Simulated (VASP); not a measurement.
# InAs (F-43m) in VASP: further runs

InAs is run at these levels: r2SCAN; tasks: relaxation of cell and atoms.

Program: VASP 6.6.1. These are calculated values, not measurements. Logs are shortened: lines on timing, memory, paths and dates and some standing lists are left out, and cuts for length are marked.

## (1) The cell of the first run

The structure is cubic, space group F-43m (No. 216). The conventional cell has a = 6.109 Å, b = 6.109 Å, c = 6.109 Å, α = 90.00°, β = 90.00°, γ = 90.00°. Within 3.5 Å of In (site symmetry -43m) lie 4 As at 2.65 Å. As (site symmetry -43m) has 4 In at 2.65 Å within 3.5 Å.

## (2) Relaxation of cell and atoms, r2SCAN, target pressure 10 GPa, at which the enthalpy is minimised

POSCAR

```
InAs
1.0
    0.0000000000      3.0546306554      3.0546306554
    3.0546306554      0.0000000000      3.0546306554
    3.0546306554      3.0546306554      0.0000000000
In As
1 1
Direct
    0.0000000000      0.0000000000      0.0000000000
    0.7500000000      0.7500000000      0.7500000000
```

INCAR.step1

```
ALGO = Normal
EDIFF = 1E-4
ENCUT = 600
GGA = PE
ISMEAR = -1
LASPH = T
LCHARG = F
LREAL = F
LWAVE = T
NELM = 60
PREC = Accurate
SIGMA = 0.1
```

INCAR.step2

```
ALGO = Normal
EDIFF = 1E-6
EDIFFG = -0.002
ENCUT = 600
IBRION = 2
ISIF = 3
ISMEAR = -1
ISTART = 1
LASPH = T
LCHARG = F
LMIXTAU = T
LREAL = F
LWAVE = F
METAGGA = R2SCAN
NELM = 60
NSW = 100
PREC = Accurate
PSTRESS = 100.0
SIGMA = 0.1
```

KPOINTS

```
k-points
0
Gamma
  14 14 14
```

Potentials or basis: VASP PAW PBE potentials, release 64 (In_d, As).

Command:

```sh
$ cat potpaw_PBE.64/In_d/POTCAR potpaw_PBE.64/As/POTCAR > POTCAR
$ cp INCAR.step1 INCAR
$ mpirun -np 1 vasp_std > vasp.out
$ cp INCAR.step2 INCAR
$ mpirun -np 1 vasp_std > vasp.out
```

OUTCAR:

```text
EDIFF = 1E-6
   EDIFFG = -0.002
   ENCUT = 600
   IBRION = 2
   ISIF = 3
   ISMEAR = -1
   ISTART = 1
   LASPH = T
   LREAL = F
   METAGGA = R2SCAN
   NELM = 60
   NSW = 100
   PREC = Accurate
   PSTRESS = 100.0

 ion  position               nearest neighbor table
   1  0.000  0.000  0.000-   2 2.65   2 2.65   2 2.65   2 2.65
   2  0.750  0.750  0.750-   1 2.65   1 2.65   1 2.65   1 2.65

  LATTYP: Found a face centered cubic cell.
 ALAT       =     6.1092613108

  Lattice vectors:

 A1 = (   0.0000000000,   3.0546306554,   3.0546306554)
 A2 = (   3.0546306554,   0.0000000000,   3.0546306554)
 A3 = (   3.0546306554,   3.0546306554,   0.0000000000)

Analysis of symmetry for initial positions (statically):
=====================================================================
 Subroutine PRICEL returns:
 Original cell was already a primitive cell.

 Routine SETGRP: Setting up the symmetry group for a
 face centered cubic supercell.

 Subroutine GETGRP returns: Found 24 space group operations
 (whereof 24 operations were pure point group operations)
 out of a pool of 48 trial point group operations.

The static configuration has the point symmetry T_d .

Analysis of symmetry for dynamics (positions and initial velocities):
=====================================================================
 Subroutine PRICEL returns:
 Original cell was already a primitive cell.

 Routine SETGRP: Setting up the symmetry group for a
 face centered cubic supercell.

 Subroutine GETGRP returns: Found 24 space group operations
 (whereof 24 operations were pure point group operations)
 out of a pool of 48 trial point group operations.

The dynamic configuration has the point symmetry T_d .

 Subroutine INISYM returns: Found 24 space group operations
 (whereof 24 operations are pure point group operations),
 and found     1 'primitive' translations

----------------------------------------------------------------------------------------

                                     Primitive cell

  volume of cell :      57.0041

  direct lattice vectors                    reciprocal lattice vectors
     0.000000000  3.054630655  3.054630655    -0.163685910  0.163685910  0.163685910
     3.054630655  0.000000000  3.054630655     0.163685910 -0.163685910  0.163685910
     3.054630655  3.054630655  0.000000000     0.163685910  0.163685910 -0.163685910

  length of vectors
     4.319900101  4.319900101  4.319900101     0.283512313  0.283512313  0.283512313

  position of ions in fractional coordinates (direct lattice)
     0.000000000  0.000000000  0.000000000
     0.750000000  0.750000000  0.750000000

  ion indices of the primitive-cell ions
   primitive index   ion index
                 1           1
                 2           2

----------------------------------------------------------------------------------------

 KPOINTS: k-points

Automatic generation of k-mesh.
 Grid dimensions read from file:
 generate k-points for:   14   14   14

 Generating k-lattice:

  Cartesian coordinates                     Fractional coordinates (reciprocal lattice)
    -0.011691851  0.011691851  0.011691851     0.071428571  0.000000000  0.000000000
     0.011691851 -0.011691851  0.011691851     0.000000000  0.071428571  0.000000000
     0.011691851  0.011691851 -0.011691851     0.000000000  0.000000000  0.071428571

  Length of vectors
     0.020250880  0.020250880  0.020250880

  Shift w.r.t. Gamma in fractional coordinates (k-lattice)
     0.000000000  0.000000000  0.000000000

 Subroutine IBZKPT returns following result:
 ===========================================

 Found    104 irreducible k-points:

 Following reciprocal coordinates:
            Coordinates               Weight
  0.000000  0.000000  0.000000      1.000000
  0.071429  0.000000  0.000000      8.000000
  0.142857  0.000000  0.000000      8.000000
  0.214286  0.000000  0.000000      8.000000
  0.285714  0.000000  0.000000      8.000000
  0.357143  0.000000  0.000000      8.000000
[... 16 lines left out ...]
  0.214286  0.142857  0.000000     24.000000
  0.285714  0.142857  0.000000     24.000000
 [... further k-points ...]
   k-points           NKPTS =    104   k-points in BZ     NKDIM =    104   number of bands    NBANDS=     13
   number of dos      NEDOS =    301   number of ions     NIONS =      2
   total plane-waves  NPLWV =  46656
   dimension x,y,z NGX =    36 NGY =   36 NGZ =   36
   dimension x,y,z NGXF=    72 NGYF=   72 NGZF=   72
   ions per type =               1   1
   NGX,Y,Z   is equivalent  to a cutoff of  13.85, 13.85, 13.85 a.u.
   NGXF,Y,Z  is equivalent  to a cutoff of  27.71, 27.71, 27.71 a.u.
 SYSTEM =  unknown system
   PREC   = accura    normal or accurate (medium, high low for compatibility)
   ISTART =      1    job   : 0-new  1-cont  2-samecut
   ICHARG =      0    charge: 1-file 2-atom 10-const
   ISPIN  =      1    spin polarized calculation?
   LNONCOLLINEAR =      F non collinear calculations
   LSORBIT =      F    spin-orbit coupling
   LASPH  =      T    aspherical Exc in radial PAW
   ENCUT  =  600.0 eV  44.10 Ry    6.64 a.u.   8.63  8.63  8.63*2*pi/ulx,y,z
   NELM   =     60;   NELMIN=  2; NELMDL=  0     # of ELM steps
   EDIFF  = 0.1E-05   stopping-criterion for ELM
   LREAL  =      F    real-space projection
   EDIFFG = -.2E-02   stopping-criterion for IOM
   NSW    =    100    number of steps for IOM
   IBRION =      2    ionic relax: 0-MD 1-quasi-New 2-CG
   NFREE  =      1    steps in history (QN), initial steepest desc. (CG)
   ISIF   =      3    stress and relaxation
   ISYM   =      2    0-nonsym 1-usesym 2-fastsym
   POTIM  = 0.5000    time-step for ionic-motion
   TEBEG  =    0.0;   TEEND  =   0.0 temperature during run
   PSTRESS=  100.0 pullay stress
   NELECT =      18.0000    total number of electrons
   NUPDOWN=      -1.0000    fix difference up-down
   EMIN   =  10.00;   EMAX   =-10.00  energy-range for DOS
   EFERMI =   0.00;   METHOD = LEGACY
   ISMEAR =    -1;   SIGMA  =   0.10  broadening in eV -4-tet -1-fermi 0-gaus
   EFERMI_NEDOS =   21; number of points for ismear=-14 and -15
   IALGO  =     38    algorithm
   IMIX   =      4    mixing-type and parameters
     AMIX     =   0.40;   BMIX     =  1.00
     AMIX_MAG =   1.60;   BMIX_MAG =  1.00
  volume/ion in A,a.u.               =      28.50       192.34
  Fermi-wavevector in a.u.,A,eV,Ry     =   1.114800  2.106667 16.909035  1.242779
  Thomas-Fermi vector in A             =   2.251399
   LORBIT       =      0    0 simple, 1 ext, 2 COOP (PROOUT), +10 PAW based schemes
   METAGGA = R2SCAN    functional components
   LHFCALC =     F    Hartree Fock is set to
   AEXX    =    0.0000 exact exchange contribution
   IVDW    =     0    specifies the selected vdW correction
   LEPSILON=     F    determine dielectric tensor
   LRPA    =     F    only Hartree local field effects (RPA)
 conjugate gradient relaxation of ions
 non-spin polarized calculation
  energy-cutoff  :      600.00
  volume of cell :       57.00
 maximum number of plane-waves:      1924
   NGX = 17   NGY = 17   NGZ = 17

--------------------------------------- Ionic step        1  -------------------------------------------

 number of electron      18.0000002 magnetization

 Free energy of the ion-electron system (eV)
  ---------------------------------------------------
  ext. energy  EPLUGINS =         0.00000000
  ---------------------------------------------------
  free energy    TOTEN  =       -38.06360760 eV

  energy without entropy =      -38.06316856  energy(sigma->0) =      -38.06338808

 E-fermi :   4.2981     XC(G=0):  -9.5163

 val. band max:        4.0448303994   @ k =   0.0000   0.0000   0.0000
 cond. band min:       4.8596345363   @ k =   0.0714   0.0000   0.0000
 fundamental gap:      0.8148041369
 Fermi energy:         4.2980789174

 k-point     1 :       0.0000    0.0000    0.0000
  band No.  band energies     occupation
      1     -10.8261      2.00000
      2     -10.8261      2.00000
      3     -10.8261      2.00000
      4     -10.6917      2.00000
      5     -10.6917      2.00000
      6      -8.1356      2.00000
      7       3.9647      1.93116
      8       3.9647      1.93116
      9       3.9647      1.93116
     10       4.0448      1.85278
     11       8.2219      0.00000
     12       8.2219      0.00000
     13       8.2219      0.00000
[... 353 lines left out ...]
 k-point    24 :       0.2857    0.1429    0.0000
  band No.  band energies     occupation
      1     -10.9081      2.00000
      2     -10.7993      2.00000
      3     -10.7963      2.00000
      4     -10.7006      2.00000
      5     -10.6838      2.00000
      6      -7.4186      2.00000
      7       0.3012      2.00000
      8       2.7937      2.00000
      9       2.8687      2.00000
     10       6.5313      0.00000
     11       7.6384      0.00000
     12       9.6801      0.00000
     13       9.8554      0.00000

 [... further k-points ...]

------------------------ aborting loop because EDIFF is reached ----------------------------------------

  FORCE on cell =-STRESS in cart. coord.  units (eV):
  Direction    XX          YY          ZZ          XY          YZ          ZX
  --------------------------------------------------------------------------------------
  -------------------------------------------------------------------------------------
  Total        0.0085435      0.0085435      0.0085435      0.0000000     -0.0000000     -0.0000000
  in kB        0.2401266      0.2401266      0.2401266      0.0000000     -0.0000000     -0.0000000
  external PRESSURE =     -99.7598734 kB  Pullay stress =     100.0000000 kB
[... 213 lines left out ...]
  enthalpy is  TOTEN    =       -34.7433750865 eV   P V=        3.1359509998

--------------------------------------- Ionic step        7  -------------------------------------------

 number of electron      17.9999999 magnetization

 Free energy of the ion-electron system (eV)
  ---------------------------------------------------
  ext. energy  EPLUGINS =         0.00000000
  ---------------------------------------------------
  free energy    TOTEN  =       -37.87317537 eV

  energy without entropy =      -37.87310500  energy(sigma->0) =      -37.87314018

 E-fermi :   5.8777     XC(G=0): -10.1180

 val. band max:        5.3274128821   @ k =   0.0000   0.0000   0.0000
 cond. band min:       6.1195105499   @ k =   0.0000   0.0000   0.0000
 fundamental gap:      0.7920976678
 Fermi energy:         5.8776568252

 k-point     1 :       0.0000    0.0000    0.0000
  band No.  band energies     occupation
      1      -9.7541      2.00000
      2      -9.7541      2.00000
      3      -9.7541      2.00000
      4      -9.5550      2.00000
      5      -9.5550      2.00000
      6      -7.6776      2.00000
      7       5.3274      1.99188
      8       5.3274      1.99188
      9       5.3274      1.99188
     10       6.1195      0.16354
     11       9.6338      0.00000
     12       9.6338      0.00000
     13       9.6338      0.00000
[... 353 lines left out ...]
 k-point    24 :       0.2857    0.1429    0.0000
  band No.  band energies     occupation
      1      -9.8921      2.00000
      2      -9.7125      2.00000
      3      -9.7077      2.00000
      4      -9.5707      2.00000
      5      -9.5429      2.00000
      6      -6.7709      2.00000
      7       1.4575      2.00000
      8       3.9381      2.00000
      9       3.9873      2.00000
     10       8.2669      0.00000
     11       9.1756      0.00000
     12      11.1940      0.00000
     13      11.5075      0.00000

 [... further k-points ...]

------------------------ aborting loop because EDIFF is reached ----------------------------------------

  FORCE on cell =-STRESS in cart. coord.  units (eV):
  Direction    XX          YY          ZZ          XY          YZ          ZX
  --------------------------------------------------------------------------------------
  -------------------------------------------------------------------------------------
  Total        3.1336289      3.1336289      3.1336289      0.0000000     -0.0000000      0.0000000
  in kB      100.1242492    100.1242492    100.1242492      0.0000000     -0.0000000      0.0000000
  external PRESSURE =       0.1242492 kB  Pullay stress =     100.0000000 kB
[... 17 lines left out ...]
  FREE ENERGIE OF THE ION-ELECTRON SYSTEM (eV)
  ---------------------------------------------------
  free  energy   TOTEN  =       -37.8731753716 eV

  energy  without entropy=      -37.8731049970  energy(sigma->0) =      -37.87314018

  enthalpy is  TOTEN    =       -34.7434351326 eV   P V=        3.1297402390

 reached required accuracy - stopping structural energy minimisation
```

Run time: 52 min. Hardware: 1 thread of Intel Xeon 8259CL, shared host; peak memory 0.32 GiB.

Results:

```
Free energy                                                : -37.8732 eV
Relaxed volume                                             : 25.07 Å³/atom
Relaxed cell                                               : a = 4.139 Å, b = 4.139 Å, c = 4.139 Å, α = 60.00°, β = 60.00°, γ = 60.00°
Space group after relaxing (to 0.1 Å)                      : F-43m (No. 216)
Energy change on relaxing (the run minimises the enthalpy) : +95.2 meV/atom
Ionic steps                                                : 7
Pressure after relaxing                                    : 10.0 GPa
Band gap on the k mesh                                     : 0.79 eV
```

Step by step:
```tsv
step	energy change (eV)	largest force (eV/Å)	pressure (GPa)	volume (Å³)
1	0.0000	0.0000	0.02	57.00
2	0.9422	0.0000	28.83	43.58
3	0.1790	0.0000	9.68	50.33
4	0.1874	0.0000	9.91	50.19
5	0.1955	0.0000	10.18	50.06
6	0.1843	0.0000	9.81	50.24
7	0.1904	0.0000	10.01	50.14
```

Final structure:
```xyz
2
Lattice="0.0000 2.9268 2.9268 2.9268 0.0000 2.9268 2.9268 2.9268 0.0000" Properties=species:S:1:pos:R:3 pbc="T T T"
In    0.0000    0.0000    0.0000
As    4.3902    4.3902    4.3902
```

Caveat: the cell is relaxed towards a set pressure, so the run minimises the enthalpy, not the energy; the PAW data sets were made with another functional, which shifts forces and pressure a little; spin-orbit coupling is left out, which moves the levels of the heavy elements.

## (3) Relaxation of cell and atoms, r2SCAN, target pressure 2 GPa, at which the enthalpy is minimised

POSCAR is that of step 2.

INCAR.step1

```
PREC = Accurate ; ENCUT = 600
ISMEAR = -1 ; SIGMA = 0.1
LREAL = F ; LASPH = T
NELM = 80 ; GGA = PE
ALGO = Normal ; EDIFF = 1E-4
LWAVE = T ; LCHARG = F
```

INCAR.step2

```
PREC = Accurate ; ENCUT = 600
EDIFF = 1E-6 ; ISMEAR = -1
SIGMA = 0.1 ; LREAL = F
LASPH = T ; NELM = 80
ALGO = Normal ; ISIF = 3
LWAVE = F ; LCHARG = F
METAGGA = R2SCAN ; LMIXTAU = T
IBRION = 2 ; NSW = 100
EDIFFG = -0.002 ; PSTRESS = 20.0
ISTART = 1
```

KPOINTS

```
regular mesh
0
Gamma
  14 14 14
```

Potentials or basis: VASP PAW PBE potentials, release 64 (In_d, As).

Command:

```sh
$ cat potpaw_PBE.64/In_d/POTCAR potpaw_PBE.64/As/POTCAR > POTCAR
$ cp INCAR.step1 INCAR
$ mpirun -np 1 vasp_std > vasp.out
$ cp INCAR.step2 INCAR
$ mpirun -np 1 vasp_std > vasp.out
```

It took 7.7 min on 1 thread of Intel Xeon 6975P-C (Granite Rapids), shared host; peak memory 0.31 GiB.

Results (log left out):

```yaml
Free_energy: -38.0527 eV
Relaxed_volume: 27.61 Å³/atom
Relaxed_cell: a = 4.274 Å, b = 4.274 Å, c = 4.274 Å, α = 60.00°, β = 60.00°, γ = 60.00°
Space_group_after_relaxing_to_0.1_Å: F-43m (No. 216)
Energy_change_on_relaxing_the_run_minimises_the_enthalpy: +5.5 meV/atom
Ionic_steps: 3
Pressure_after_relaxing: 2.0 GPa
Band_gap_on_the_k_mesh: 0.26 eV
```

The path:
| step | energy change (eV) | largest force (eV/Å) | pressure (GPa) | volume (Å³) |
| --- | --- | --- | --- | --- |
| 1 | 0.0000 | 0.0000 | 0.02 | 57.00 |
| 2 | 0.0287 | 0.0000 | 3.37 | 54.15 |
| 3 | 0.0109 | 0.0000 | 2.01 | 55.22 |

Final structure:
```
In As
1.0
     0.00000    3.02243    3.02243
     3.02243    0.00000    3.02243
     3.02243    3.02243    0.00000
In As
1 1
Direct
  0.00000 0.00000 0.00000
  0.75000 0.75000 0.75000
```

Levels at points of the mesh, in eV from the valence-band top:
| k point | band 7 | band 8 | band 9 | band 10 | band 11 | band 12 |
| --- | --- | --- | --- | --- | --- | --- |
| (0.00, 0.00, 0.00) | 0.00 | 0.00 | 0.00 | 0.26 | 4.27 | 4.27 |
| (0.50, 0.00, 0.00) | -5.88 | -1.02 | -1.02 | 1.33 | 5.05 | 5.05 |
| (0.50, 0.50, 0.00) | -5.94 | -2.40 | -2.40 | 1.83 | 2.36 | 9.85 |

Caveat: the cell is relaxed towards a set pressure, so the run minimises the enthalpy, not the energy; the PAW data sets were made with another functional, which shifts forces and pressure a little; spin-orbit coupling is left out, which moves the levels of the heavy elements.

## (4) Relaxation of cell and atoms, r2SCAN, target pressure 7 GPa, at which the enthalpy is minimised

POSCAR is that of step 3.

INCAR.step1

```
ALGO = Normal
EDIFF = 1E-4
ENCUT = 600
GGA = PE
ISMEAR = -1
LASPH = T
LCHARG = F
LREAL = F
LWAVE = T
NELM = 100
PREC = Accurate
SIGMA = 0.1
```

INCAR.step2

```
ALGO = Normal
EDIFF = 1E-7
EDIFFG = -0.002
ENCUT = 600
IBRION = 2
ISIF = 3
ISMEAR = -1
ISTART = 1
LASPH = T
LCHARG = F
LMIXTAU = T
LREAL = F
LWAVE = F
METAGGA = R2SCAN
NELM = 100
NSW = 100
PREC = Accurate
PSTRESS = 70.0
SIGMA = 0.1
```

KPOINTS

```
k-points
0
Gamma
  14 14 14
```

Command:

```sh
$ cat potpaw_PBE.64/In_d/POTCAR potpaw_PBE.64/As/POTCAR > POTCAR
$ cp INCAR.step1 INCAR
$ mpirun -np 1 vasp_std > vasp.out
$ cp INCAR.step2 INCAR
$ mpirun -np 1 vasp_std > vasp.out
```

Wall time 16 min (1 thread of Intel Xeon 6975P-C (Granite Rapids), shared host); peak memory 0.31 GiB.

Results (log left out):

```yaml
Free_energy: -37.9586 eV
Relaxed_volume: 25.88 Å³/atom
Relaxed_cell: a = 4.183 Å, b = 4.183 Å, c = 4.183 Å, α = 60.00°, β = 60.00°, γ = 60.00°
Space_group_after_relaxing_to_0.1_Å: F-43m (No. 216)
Energy_change_on_relaxing_the_run_minimises_the_enthalpy: +52.5 meV/atom
Ionic_steps: 6
Pressure_after_relaxing: 7.0 GPa
Band_gap_on_the_k_mesh: 0.62 eV
```

Step by step:
```tsv
step	energy change (eV)	largest force (eV/Å)	pressure (GPa)	volume (Å³)
1	0.0000	0.0000	0.02	57.00
2	0.4172	0.0000	16.47	47.37
3	0.1019	0.0000	6.89	51.83
4	0.1063	0.0000	7.06	51.73
5	0.1035	0.0000	6.95	51.80
6	0.1050	0.0000	7.01	51.76
```

Final structure:
```
In As
1.0
     0.00000    2.95796    2.95796
     2.95796    0.00000    2.95796
     2.95796    2.95796    0.00000
In As
1 1
Cartesian
  0.0000 0.0000 0.0000
  4.4369 4.4369 4.4369
```

Levels at points of the mesh, in eV from the valence-band top:
| k point | band 6 | band 7 | band 8 | band 9 | band 10 | band 11 | band 12 | band 13 |
| --- | --- | --- | --- | --- | --- | --- | --- | --- |
| (0.00, 0.00, 0.00) | -12.76 | 0.00 | 0.00 | 0.00 | 0.62 | 4.30 | 4.30 | 4.30 |
| (0.50, 0.00, 0.00) | -10.99 | -6.25 | -1.12 | -1.12 | 1.49 | 5.08 | 5.08 | 7.37 |
| (0.50, 0.50, 0.00) | -10.35 | -6.25 | -2.63 | -2.63 | 1.72 | 2.36 | 10.32 | 10.44 |

Caveat: the cell is relaxed towards a set pressure, so the run minimises the enthalpy, not the energy; the PAW data sets were made with another functional, which shifts forces and pressure a little; spin-orbit coupling is left out, which moves the levels of the heavy elements.

## (5) Summary

```tsv
cell	gap on the mesh (eV)	pressure (GPa)
relaxed to 10 GPa	0.79	10.0
relaxed to 2 GPa	0.26	2.0
relaxed to 7 GPa	0.62	7.0
```

Alike in all rows: task relaxation of cell and atoms; level r2SCAN; potentials or basis VASP PAW PBE potentials, release 64 (In_d, As); no spin polarisation; k mesh 14 × 14 × 14; cutoff (eV) 600; smearing fermi-dirac 0.1 eV.

Caveats: the cell is relaxed towards a set pressure, so the run minimises the enthalpy, not the energy; the PAW data sets were made with another functional, which shifts forces and pressure a little; spin-orbit coupling is left out, which moves the levels of the heavy elements.

Absolute energies hang on the potentials; compare differences alone.
